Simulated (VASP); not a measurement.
# MnIr (P4/mmm) in VASP: further runs, part 2 of 2

VASP 6.6.1.

## 3. Single point, PBEsol, collinear spin, ferromagnetic start

File INCAR:

```
PREC = Accurate
ENCUT = 520
EDIFF = 1E-6
ISMEAR = -1
SIGMA = 0.03
LREAL = F
LASPH = T
NELM = 150
ALGO = Normal
ISIF = 2
LWAVE = F
LCHARG = T
ISPIN = 2
MAGMOM = 1.59 0
LORBIT = 11
NUPDOWN = 1.59
LMAXMIX = 4
GGA = PS
LELF = T
LVHAR = T
NBANDS = 22
```

File KPOINTS:

```
Automatic mesh
0
Gamma
  14 14 11
```

File POSCAR:

```
MnIr
1.0
    2.7258966415      0.0000000000      0.0000000000
    0.0000000000      2.7258966415      0.0000000000
    0.0000000000      0.0000000000      3.6430000000
Mn Ir
1 1
Direct
    0.5000000000      0.5000000000      0.5000000000
    0.0000000000      0.0000000000      0.0000000000
```

Potentials or basis: VASP PAW PBE potentials, release 64 (Mn_pv, Ir).

Launch:

```bash
cat potpaw_PBE.64/Mn_pv/POTCAR potpaw_PBE.64/Ir/POTCAR > POTCAR
mpirun -np 1 vasp_std > vasp.out
```

OUTCAR:

```text
PREC = Accurate
   ENCUT = 520
   EDIFF = 1E-6
   ISMEAR = -1
   LREAL = F
   LASPH = T
   NELM = 150
   ISIF = 2
   ISPIN = 2
   LORBIT = 11
   NUPDOWN = 1.59
   GGA = PS

 ion  position               nearest neighbor table
   1  0.500  0.500  0.500-   2 2.65   2 2.65   2 2.65   2 2.65   2 2.65   2 2.65   2 2.65   2 2.65

   2  0.000  0.000  0.000-   1 2.65   1 2.65   1 2.65   1 2.65   1 2.65   1 2.65   1 2.65   1 2.65

  LATTYP: Found a simple tetragonal cell.
 ALAT       =     2.7258966415
 C/A-ratio  =     1.3364409877

  Lattice vectors:

 A1 = (   2.7258966415,   0.0000000000,   0.0000000000)
 A2 = (   0.0000000000,   2.7258966415,   0.0000000000)
 A3 = (   0.0000000000,   0.0000000000,   3.6430000000)

Analysis of symmetry for initial positions (statically):
=====================================================================
 Subroutine PRICEL returns:
 Original cell was already a primitive cell.

 Routine SETGRP: Setting up the symmetry group for a
 simple tetragonal supercell.

 Subroutine GETGRP returns: Found 16 space group operations
 (whereof 16 operations were pure point group operations)
 out of a pool of 16 trial point group operations.

The static configuration has the point symmetry D_4h.

Analysis of symmetry for dynamics (positions and initial velocities):
=====================================================================
 Subroutine PRICEL returns:
 Original cell was already a primitive cell.

 Routine SETGRP: Setting up the symmetry group for a
 simple tetragonal supercell.

 Subroutine GETGRP returns: Found 16 space group operations
 (whereof 16 operations were pure point group operations)
 out of a pool of 16 trial point group operations.

The dynamic configuration has the point symmetry D_4h.

Analysis of structural, dynamic, and magnetic symmetry:
=====================================================================
 Subroutine PRICEL returns:
[... 150 lines left out ...]
  ext. energy  EPLUGINS =         0.00000000
  ---------------------------------------------------
  free energy    TOTEN  =       -19.66697657 eV

  energy without entropy =      -19.65903379  energy(sigma->0) =      -19.66300518

 E-fermi :   9.0135     XC(G=0): -13.6195

 val. band max:        9.0342291805   @ k =   0.3571   0.1429   0.1818
 cond. band min:       9.0176842675   @ k =   0.5000   0.2857   0.2727
 fundamental gap:     -0.0165449130
 Fermi energy:         9.0357463093

 spin component 1

 k-point     1 :       0.0000    0.0000    0.0000
  band No.  band energies     occupation
      1     -39.8938      1.00000
      2     -39.6805      1.00000
      3     -39.6805      1.00000
      4      -0.4465      1.00000
      5       2.9648      1.00000
      6       3.2232      1.00000
[... 589 lines left out ...]
     21      26.5579      0.00000
     22      30.6721      0.00000

 [... further k-points ...]

 spin component 2

 k-point     1 :       0.0000    0.0000    0.0000
  band No.  band energies     occupation
      1     -37.9547      1.00000
      2     -37.9054      1.00000
      3     -37.9054      1.00000
      4      -0.3326      1.00000
      5       3.2950      1.00000
      6       3.2988      1.00000
[... 589 lines left out ...]
     21      26.8305      0.00000
     22      30.8058      0.00000

 [... further k-points ...]

------------------------ aborting loop because EDIFF is reached ----------------------------------------

  FORCE on cell =-STRESS in cart. coord.  units (eV):
  Direction    XX          YY          ZZ          XY          YZ          ZX
  --------------------------------------------------------------------------------------
  -------------------------------------------------------------------------------------
  Total       -3.7440263     -3.7440263     -2.5406474      0.0000000      0.0000000     -0.0000000
  in kB     -221.6009090   -221.6009090   -150.3754860      0.0000000      0.0000000     -0.0000000
  external PRESSURE =    -197.8591013 kB  Pullay stress =       0.0000000 kB

 VOLUME and BASIS-vectors are now :
 -----------------------------------------------------------------------------
  energy-cutoff  :      520.00
  volume of cell :       27.07
      direct lattice vectors                 reciprocal lattice vectors
     2.725896641  0.000000000  0.000000000     0.366851767  0.000000000  0.000000000
     0.000000000  2.725896641  0.000000000     0.000000000  0.366851767  0.000000000
     0.000000000  0.000000000  3.643000000     0.000000000  0.000000000  0.274499039

 POSITION                                       TOTAL-FORCE (eV/Angst)
 -----------------------------------------------------------------------------------
      1.36295      1.36295      1.82150         0.000000      0.000000      0.000000
      0.00000      0.00000      0.00000         0.000000      0.000000      0.000000
 -----------------------------------------------------------------------------------
    total drift:                               -0.000000      0.000000      0.000000

  FREE ENERGIE OF THE ION-ELECTRON SYSTEM (eV)
  ---------------------------------------------------
  free  energy   TOTEN  =       -19.6669765662 eV

  energy  without entropy=      -19.6590337913  energy(sigma->0) =      -19.66300518

 total charge

# of ion       s       p       d       tot
------------------------------------------
    1        0.342   6.324   5.031  11.697
    2        0.709   0.692   6.927   8.329
--------------------------------------------------
tot          1.051   7.016  11.959  20.026

 magnetization (x)

# of ion       s       p       d       tot
------------------------------------------
    1        0.006   0.011   1.700   1.716
    2       -0.019  -0.031  -0.121  -0.171
--------------------------------------------------
tot         -0.013  -0.020   1.578   1.545
```

Wall time 2.8 min (1 thread of AMD EPYC 7R13, shared host); peak memory 0.27 GiB.

What came out:

| Quantity | Value |
| --- | --- |
| Free energy | -19.6670 eV |
| Pressure | -19.8 GPa |
| Net moment | 1.59 μB per cell |
| Site moments | Mn +1.72; Ir -0.17 μB |
| Valence electrons inside the program's atomic spheres | Mn 11.70; Ir 8.33 |

Stress tensor (GPa, compression positive):
```
-22.16   0.00   0.00
  0.00 -22.16   0.00
  0.00   0.00 -15.04
```

Caveat: the stress differs along the axes, from -22 to -15 GPa; the PAW data sets were made with another functional, which shifts forces and pressure a little; spin-orbit coupling is left out, which moves the levels of the heavy elements; the total moment is fixed, so each spin has its own Fermi level and the state may be an excited one.

## 4. Single point, PBEsol, collinear spin, ferromagnetic start

File INCAR:

```
SYSTEM = MnIr
PREC = Accurate
ENCUT = 520
EDIFF = 1E-6
ISMEAR = -1
SIGMA = 0.03
LREAL = .FALSE.
LASPH = .TRUE.
NELM = 150
ALGO = Normal
ISIF = 2
LWAVE = .FALSE.
LCHARG = .FALSE.
ISPIN = 2
MAGMOM = 1.81 0
LORBIT = 11
NUPDOWN = 1.81
LMAXMIX = 4
GGA = PS
NBANDS = 22
```

File KPOINTS:

```
Automatic mesh
0
G
  14 14 11
  0 0 0
```

POSCAR is that of step 3.

Launch:

```bash
cat potpaw_PBE.64/Mn_pv/POTCAR potpaw_PBE.64/Ir/POTCAR > POTCAR
mpirun -np 1 vasp_std > vasp.out
```

Run time: 2.6 min. Hardware: 1 thread of AMD EPYC 7R13, shared host; peak memory 0.27 GiB.

It converged, with:

```
Free energy                                           : -19.6633 eV
Pressure                                              : -18.0 GPa
Net moment                                            : 1.81 μB per cell
Site moments                                          : Mn +1.92; Ir -0.16 μB
Valence electrons inside the program's atomic spheres : Mn 11.70; Ir 8.34
```

Stress tensor (GPa, compression positive):
```
-19.72   0.00   0.00
  0.00 -19.72   0.00
  0.00   0.00 -14.64
```

Caveat: the stress differs along the axes, from -20 to -15 GPa; the PAW data sets were made with another functional, which shifts forces and pressure a little; spin-orbit coupling is left out, which moves the levels of the heavy elements; the total moment is fixed, so each spin has its own Fermi level and the state may be an excited one.
